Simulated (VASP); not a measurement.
# H2SeO4 (P2_1) in VASP: electric field gradients with r2SCAN

Aim: the electric field gradients of H2SeO4 with r2SCAN.

All numbers are computed with VASP 6.6.1; they aren't measurements. Logs are shortened: lines on timing, memory, paths and dates and some standing lists are left out, and cuts for length are marked.

## (1) The cell of the first run

It takes space group P2_1 (No. 4, monoclinic). Conventional cell: a = 8.462 Å, b = 4.746 Å, c = 9.254 Å, α = 90.00°, β = 90.50°, γ = 90.00°. H (site symmetry 1) has 1 O at 1.01 Å within 1.4 Å. H (site symmetry 1) has 1 O at 1.02 Å within 1.4 Å. Within 1.4 Å of H (site symmetry 1) lie 1 O at 1.02 Å. Within 1.4 Å of H (site symmetry 1) lie 1 O at 1.01 Å. Within 2.2 Å of Se (site symmetry 1) lie 4 O at 1.63 to 1.74 Å. Within 2.2 Å of Se (site symmetry 1) lie 4 O at 1.63 to 1.74 Å. O (site symmetry 1) has 1 Se at 1.63 Å and 1 H at 1.68 Å within 2.2 Å. O (site symmetry 1) has 1 Se at 1.63 Å and 1 H at 1.69 Å within 2.2 Å.

## (2) Electric field gradients, r2SCAN

Contents of POSCAR:

```
H2SeO4
1.0
    8.4623180000      0.0000000000      0.0000000000
    0.0000000000      4.7462220000      0.0000000000
   -0.0800550000      0.0000000000      9.2535900000
H Se O
8 4 16
Direct
    0.0265110000      0.5976670000      0.2085500000
    0.9734890000      0.0976670000      0.7914500000
    0.7138180000      0.5264540000      0.9921180000
    0.2861820000      0.0264540000      0.0078820000
    0.7811740000      0.5128480000      0.4988640000
    0.2188260000      0.0128480000      0.5011360000
    0.5247420000      0.9449190000      0.2957340000
    0.4752580000      0.4449190000      0.7042660000
    0.7183540000      0.0924490000      0.8830300000
    0.2816460000      0.5924490000      0.1169700000
    0.7808710000      0.9456460000      0.3888420000
    0.2191290000      0.4456460000      0.6111580000
    0.6340140000      0.2451630000      0.7441340000
    0.3659860000      0.7451630000      0.2558660000
    0.8661550000      0.7902320000      0.2527800000
    0.1338450000      0.2902320000      0.7472200000
    0.6283670000      0.8235860000      0.9567120000
    0.3716330000      0.3235860000      0.0432880000
    0.8712140000      0.2120400000      0.4660720000
    0.1287860000      0.7120400000      0.5339280000
    0.7645410000      0.3367080000      0.0172430000
    0.2354590000      0.8367080000      0.9827570000
    0.7287220000      0.7013910000      0.5209750000
    0.2712780000      0.2013910000      0.4790250000
    0.9012760000      0.9537460000      0.8370790000
    0.0987240000      0.4537460000      0.1629210000
    0.6004240000      0.0899080000      0.3367730000
    0.3995760000      0.5899080000      0.6632270000
```

Contents of INCAR.step1:

```
PREC = Accurate ; ENCUT = 520
ISMEAR = -1 ; SIGMA = 0.02
LREAL = Auto ; LASPH = T
NELM = 100 ; NBANDS = 84
GGA = PE ; ALGO = Normal
EDIFF = 1E-4 ; LWAVE = T
LCHARG = F
```

Contents of INCAR.step2:

```
PREC = Accurate ; ENCUT = 520
EDIFF = 1E-8 ; ISMEAR = -1
SIGMA = 0.02 ; LREAL = Auto
LASPH = T ; NELM = 100
ALGO = Normal ; ISIF = 2
LWAVE = F ; LCHARG = F
METAGGA = R2SCAN ; LMIXTAU = T
LEFG = T ; NBANDS = 84
ISTART = 1
```

Contents of KPOINTS:

```
regular mesh
0
Gamma
  3 5 3
```

Potentials or basis: VASP PAW PBE potentials, release 64 (H, Se, O).

Run with:

```
$ cat potpaw_PBE.64/H/POTCAR potpaw_PBE.64/Se/POTCAR potpaw_PBE.64/O/POTCAR > POTCAR
$ cp INCAR.step1 INCAR
$ mpirun -np 1 vasp_std > vasp.out
$ cp INCAR.step2 INCAR
$ mpirun -np 1 vasp_std > vasp.out
```

OUTCAR:

```text
PREC = Accurate
   ENCUT = 520
   EDIFF = 1E-8
   ISMEAR = -1
   LREAL = Auto
   LASPH = T
   NELM = 100
   ISIF = 2
   METAGGA = R2SCAN
   ISTART = 1

 ion  position               nearest neighbor table
   1  0.027  0.598  0.209-  26 1.01
   2  0.973  0.098  0.791-  25 1.01
   3  0.714  0.526  0.992-  21 1.02
   4  0.286  0.026  0.008-  22 1.02
   5  0.781  0.513  0.499-  23 1.02
   6  0.219  0.013  0.501-  24 1.02
   7  0.525  0.945  0.296-  27 1.01
   8  0.475  0.445  0.704-  28 1.01
   9  0.718  0.092  0.883-  13 1.63  17 1.64  25 1.74  21 1.74
  10  0.282  0.592  0.117-  14 1.63  18 1.64  26 1.74  22 1.74
  11  0.781  0.946  0.389-  15 1.63  19 1.64  27 1.74  23 1.74
  12  0.219  0.446  0.611-  16 1.63  20 1.64  28 1.74  24 1.74
  13  0.634  0.245  0.744-   9 1.63
  14  0.366  0.745  0.256-  10 1.63
  15  0.866  0.790  0.253-  11 1.63
  16  0.134  0.290  0.747-  12 1.63
  17  0.628  0.824  0.957-   9 1.64
  18  0.372  0.324  0.043-  10 1.64
  19  0.871  0.212  0.466-  11 1.64
  20  0.129  0.712  0.534-  12 1.64
  21  0.765  0.337  0.017-   3 1.02   9 1.74
  22  0.235  0.837  0.983-   4 1.02  10 1.74
  23  0.729  0.701  0.521-   5 1.02  11 1.74
  24  0.271  0.201  0.479-   6 1.02  12 1.74
  25  0.901  0.954  0.837-   2 1.01   9 1.74
  26  0.099  0.454  0.163-   1 1.01  10 1.74
  27  0.600  0.090  0.337-   7 1.01  11 1.74
  28  0.400  0.590  0.663-   8 1.01  12 1.74

  LATTYP: Found a simple monoclinic cell.
 ALAT       =     8.4623180000
 B/A-ratio  =     0.5608654744
 C/A-ratio  =     1.0935462696
 COS(beta)  =    -0.0086509133

  Lattice vectors:

 A1 = (   8.4623180000,   0.0000000000,   0.0000000000)
 A2 = (   0.0000000000,   4.7462220000,   0.0000000000)
 A3 = (  -0.0800550000,   0.0000000000,   9.2535900000)

Analysis of symmetry for initial positions (statically):
=====================================================================
 Subroutine PRICEL returns:
 Original cell was already a primitive cell.

 Routine SETGRP: Setting up the symmetry group for a
 simple monoclinic supercell.

 Subroutine GETGRP returns: Found  2 space group operations
 (whereof  1 operations were pure point group operations)
 out of a pool of  4 trial point group operations.

The static configuration has the point symmetry C_1 .
 The point group associated with its full space group is C_2 .

Analysis of symmetry for dynamics (positions and initial velocities):
=====================================================================
 Subroutine PRICEL returns:
 Original cell was already a primitive cell.

 Routine SETGRP: Setting up the symmetry group for a
 simple monoclinic supercell.

 Subroutine GETGRP returns: Found  2 space group operations
 (whereof  1 operations were pure point group operations)
 out of a pool of  4 trial point group operations.

The dynamic configuration has the point symmetry C_1 .
 The point group associated with its full space group is C_2 .

 Subroutine INISYM returns: Found  2 space group operations
 (whereof  1 operations are pure point group operations),
 and found     1 'primitive' translations

----------------------------------------------------------------------------------------

                                     Primitive cell

  volume of cell :     371.6616

  direct lattice vectors                    reciprocal lattice vectors
     8.462318000  0.000000000  0.000000000     0.118170931  0.000000000  0.001022325
     0.000000000  4.746222000  0.000000000     0.000000000  0.210693895  0.000000000
    -0.080055000  0.000000000  9.253590000     0.000000000  0.000000000  0.108066167

  length of vectors
     8.462318000  4.746222000  9.253936281     0.118175354  0.210693895  0.108066167

  position of ions in fractional coordinates (direct lattice)
     0.026511000  0.597667000  0.208550000
     0.973489000  0.097667000  0.791450000
     0.713818000  0.526454000  0.992118000
     0.286182000  0.026454000  0.007882000
     0.781174000  0.512848000  0.498864000
     0.218826000  0.012848000  0.501136000
[... 20 lines left out ...]
     0.600424000  0.089908000  0.336773000
     0.399576000  0.589908000  0.663227000

[... 81 lines left out ...]
   NGXF,Y,Z  is equivalent  to a cutoff of  25.15, 25.22, 25.15 a.u.
 SYSTEM =  unknown system
   PREC   = accura    normal or accurate (medium, high low for compatibility)
   ISTART =      1    job   : 0-new  1-cont  2-samecut
   ICHARG =      0    charge: 1-file 2-atom 10-const
   ISPIN  =      1    spin polarized calculation?
   LNONCOLLINEAR =      F non collinear calculations
   LSORBIT =      F    spin-orbit coupling
   LASPH  =      T    aspherical Exc in radial PAW
   ENCUT  =  520.0 eV  38.22 Ry    6.18 a.u.  15.73  8.82 17.21*2*pi/ulx,y,z
   NELM   =    100;   NELMIN=  2; NELMDL=  0     # of ELM steps
   EDIFF  = 0.1E-07   stopping-criterion for ELM
   LREAL  =      T    real-space projection
   EDIFFG = 0.1E-06   stopping-criterion for IOM
   NSW    =      0    number of steps for IOM
   IBRION =     -1    ionic relax: 0-MD 1-quasi-New 2-CG
   NFREE  =      0    steps in history (QN), initial steepest desc. (CG)
   ISIF   =      2    stress and relaxation
   ISYM   =      2    0-nonsym 1-usesym 2-fastsym
   POTIM  = 0.5000    time-step for ionic-motion
   TEBEG  =    0.0;   TEEND  =   0.0 temperature during run
   PSTRESS=    0.0 pullay stress
   NELECT =     128.0000    total number of electrons
   NUPDOWN=      -1.0000    fix difference up-down
   EMIN   =  10.00;   EMAX   =-10.00  energy-range for DOS
   EFERMI =   0.00;   METHOD = LEGACY
   ISMEAR =    -1;   SIGMA  =   0.02  broadening in eV -4-tet -1-fermi 0-gaus
   EFERMI_NEDOS =   21; number of points for ismear=-14 and -15
   IALGO  =     38    algorithm
   IMIX   =      4    mixing-type and parameters
     AMIX     =   0.40;   BMIX     =  1.00
     AMIX_MAG =   1.60;   BMIX_MAG =  1.00
  volume/ion in A,a.u.               =      13.27        89.57
  Fermi-wavevector in a.u.,A,eV,Ry     =   1.147525  2.168508 17.916347  1.316814
  Thomas-Fermi vector in A             =   2.284205
   LORBIT       =      0    0 simple, 1 ext, 2 COOP (PROOUT), +10 PAW based schemes
   METAGGA = R2SCAN    functional components
   LHFCALC =     F    Hartree Fock is set to
   AEXX    =    0.0000 exact exchange contribution
   IVDW    =     0    specifies the selected vdW correction
   LEPSILON=     F    determine dielectric tensor
   LRPA    =     F    only Hartree local field effects (RPA)
 non-spin polarized calculation
  energy-cutoff  :      520.00
  volume of cell :      371.66
 maximum number of plane-waves:     10029
   NGX = 31   NGY = 17   NGZ = 35

 number of electron     127.9999995 magnetization

 Free energy of the ion-electron system (eV)
  ---------------------------------------------------
  ext. energy  EPLUGINS =         0.00000000
  ---------------------------------------------------
  free energy    TOTEN  =      -200.69797293 eV

  energy without entropy =     -200.69797293  energy(sigma->0) =     -200.69797293

 E-fermi :  -2.1913     XC(G=0):  -8.4053

 val. band max:       -2.6352433992   @ k =   0.0000   0.4000   0.0000
 cond. band min:       1.3454310589   @ k =   0.0000   0.0000   0.0000
 fundamental gap:      3.9806744581
 Fermi energy:        -2.1912524703

 k-point     1 :       0.0000    0.0000    0.0000
  band No.  band energies     occupation
      1     -24.4833      2.00000
      2     -24.4048      2.00000
      3     -24.3480      2.00000
      4     -24.3423      2.00000
      5     -22.0756      2.00000
      6     -22.0610      2.00000
[... 1174 lines left out ...]
     75       5.5113      0.00000
     76       5.5657      0.00000
 [bands above 76 left out]

------------------------ aborting loop because EDIFF is reached ----------------------------------------

  FORCE on cell =-STRESS in cart. coord.  units (eV):
  Direction    XX          YY          ZZ          XY          YZ          ZX
  --------------------------------------------------------------------------------------
  -------------------------------------------------------------------------------------
  Total      -10.1019693    -12.3584538    -10.1884044      0.0000000      0.0000000      0.0184730
  in kB      -43.5480771    -53.2754442    -43.9206861      0.0000000      0.0000000      0.0796344
  external PRESSURE =     -46.9147358 kB  Pullay stress =       0.0000000 kB

 VOLUME and BASIS-vectors are now :
 -----------------------------------------------------------------------------
  energy-cutoff  :      520.00
  volume of cell :      371.66
      direct lattice vectors                 reciprocal lattice vectors
     8.462318000  0.000000000  0.000000000     0.118170931  0.000000000  0.001022325
     0.000000000  4.746222000  0.000000000     0.000000000  0.210693895  0.000000000
    -0.080055000  0.000000000  9.253590000     0.000000000  0.000000000  0.108066167

 POSITION                                       TOTAL-FORCE (eV/Angst)
 -----------------------------------------------------------------------------------
      0.20765      2.83666      1.92984         0.264918     -0.239523     -0.165562
      8.17461      0.46355      7.32375        -0.264918     -0.239523      0.165562
      5.96113      2.49867      9.18065         0.148783     -0.277818      0.005933
      2.42113      0.12556      0.07294        -0.148783     -0.277818     -0.005933
      6.57061      2.43409      4.61628        -0.136176      0.265835     -0.008848
      1.81166      0.06098      4.63731         0.136176      0.265835      0.008848
[... 20 lines left out ...]
      5.05402      0.42672      3.11636         0.303469     -0.541990      0.053535
      3.32824      2.79983      6.13723        -0.303469     -0.541990     -0.053535
 -----------------------------------------------------------------------------------
    total drift:                               -0.000000      0.019258      0.000001

  FREE ENERGIE OF THE ION-ELECTRON SYSTEM (eV)
  ---------------------------------------------------
  free  energy   TOTEN  =      -200.6979729346 eV

  energy  without entropy=     -200.6979729345  energy(sigma->0) =     -200.69797293

 Electric field gradients (V/A^2)
---------------------------------------------------------------------
 ion       V_xx      V_yy      V_zz      V_xy      V_xz      V_yz
---------------------------------------------------------------------
   1       1.742     6.494    -8.237   -15.483   -10.967    12.025
   2       1.742     6.494    -8.237    15.483   -10.967   -12.025
   3      -6.489    15.515    -9.026   -13.163     4.826    -5.971
   4      -6.489    15.515    -9.026    13.163     4.826     5.971
   5      -5.963    15.945    -9.983   -14.090    -4.769     5.294
   6      -5.963    15.945    -9.983    14.090    -4.769    -5.294
[... 20 lines left out ...]
  27     120.681    -4.327  -116.354   -40.761   105.530    12.085
  28     120.681    -4.327  -116.354    40.761   105.530   -12.085
---------------------------------------------------------------------

 Electric field gradients after diagonalization (V/A^2)
 (convention: |V_zz| > |V_xx| > |V_yy|)
----------------------------------------------------------------------
 ion       V_xx      V_yy      V_zz     asymmetry (V_yy - V_xx)/ V_zz
----------------------------------------------------------------------
   1     -15.743   -11.499    27.242       0.156
   2     -15.743   -11.499    27.242       0.156
   3     -13.727    -9.660    23.387       0.174
   4     -13.727    -9.660    23.387       0.174
   5     -14.168   -10.047    24.215       0.170
   6     -14.168   -10.047    24.215       0.170
[... 20 lines left out ...]
  27    -160.877    -6.702   167.578       0.920
  28    -160.877    -6.702   167.578       0.920
----------------------------------------------------------------------

           NMR quadrupolar parameters

 Cq : quadrupolar parameter    Cq=e*Q*V_zz/h
 eta: asymmetry parameters     (V_yy - V_xx)/ V_zz
 Q  : nuclear electric quadrupole moment in mb (millibarn)
----------------------------------------------------------------------
 ion       Cq(MHz)       eta       Q (mb)
----------------------------------------------------------------------
   1       0.066       0.156       1.000
   2       0.066       0.156       1.000
   3       0.057       0.174       1.000
   4       0.057       0.174       1.000
   5       0.059       0.170       1.000
   6       0.059       0.170       1.000
[... 20 lines left out ...]
  27       0.405       0.920       1.000
  28       0.405       0.920       1.000
----------------------------------------------------------------------
```

It took 45 min on 1 thread of Intel Xeon 6975P-C (Granite Rapids), shared host; peak memory 0.61 GiB.

Results:

```
Free energy                             : -200.6980 eV
Pressure                                : -4.7 GPa
Largest force                           : 0.754 eV/Å
Band gap on the k mesh                  : 3.98 eV (least direct gap 4.06 eV)
Largest electric field gradient by atom : H +27.2, +23.4, +24.2, +27.0 (each value once); Se -101.7, -103.4 (each value once); O +197.8, +197.7, +200.3, +200.8, +168.9, +167.9, +167.5, +167.6 (each value once) V/Å²
```

Forces in eV/Å, atoms in the order of the input:
```
H    0.265 -0.240 -0.166
H   -0.265 -0.240  0.166
H    0.149 -0.278  0.006
H   -0.149 -0.278 -0.006
H   -0.136  0.266 -0.009
H    0.136  0.266  0.009
H    0.280  0.231  0.144
H   -0.280  0.231 -0.144
Se  -0.013 -0.121  0.045
Se   0.013 -0.121 -0.045
Se   0.018  0.160  0.100
Se  -0.018  0.160 -0.100
O    0.290 -0.276  0.567
O   -0.290 -0.276 -0.567
O   -0.300  0.287  0.523
O    0.300  0.287 -0.523
O    0.352  0.575 -0.296
O   -0.352  0.575  0.296
O   -0.349 -0.570 -0.350
O    0.349 -0.570  0.350
O   -0.292 -0.084 -0.589
O    0.292 -0.084  0.589
O    0.348  0.072 -0.576
O   -0.348  0.072  0.576
O   -0.333  0.519 -0.008
O    0.333  0.519  0.008
O    0.303 -0.542  0.054
O   -0.303 -0.542 -0.054
```

Electric field gradients, principal values (V/Å²):
| atom | least | middle | greatest (by size) |
| --- | --- | --- | --- |
| 1 H | -11.499 | -15.743 | 27.242 |
| 2 H | -11.499 | -15.743 | 27.242 |
| 3 H | -9.660 | -13.727 | 23.387 |
| 4 H | -9.660 | -13.727 | 23.387 |
| 5 H | -10.047 | -14.168 | 24.215 |
| 6 H | -10.047 | -14.168 | 24.215 |
| 7 H | -11.414 | -15.613 | 27.027 |
| 8 H | -11.414 | -15.613 | 27.027 |
| 9 Se | 23.063 | 78.648 | -101.711 |
| 10 Se | 23.063 | 78.648 | -101.711 |
| 11 Se | 22.766 | 80.586 | -103.352 |
| 12 Se | 22.766 | 80.586 | -103.352 |
| 13 O | -89.189 | -108.575 | 197.764 |
| 14 O | -89.189 | -108.575 | 197.764 |
| 15 O | -90.289 | -107.438 | 197.727 |
| 16 O | -90.289 | -107.438 | 197.727 |
| 17 O | -88.959 | -111.388 | 200.347 |
| 18 O | -88.959 | -111.388 | 200.347 |
| 19 O | -89.636 | -111.178 | 200.813 |
| 20 O | -89.636 | -111.178 | 200.813 |
| 21 O | -13.501 | -155.391 | 168.893 |
| 22 O | -13.501 | -155.391 | 168.893 |
| 23 O | -11.780 | -156.142 | 167.922 |
| 24 O | -11.780 | -156.142 | 167.922 |
| 25 O | -6.319 | -161.157 | 167.476 |
| 26 O | -6.319 | -161.157 | 167.476 |
| 27 O | -6.702 | -160.877 | 167.578 |
| 28 O | -6.702 | -160.877 | 167.578 |

Caveat: the cell stands under tension; without QUAD_EFG the Cq values of the log hold for a quadrupole moment of 1 mb, not for the nuclei; the PAW data sets were made with another functional, which shifts forces and pressure a little. A k mesh can miss the band edges.
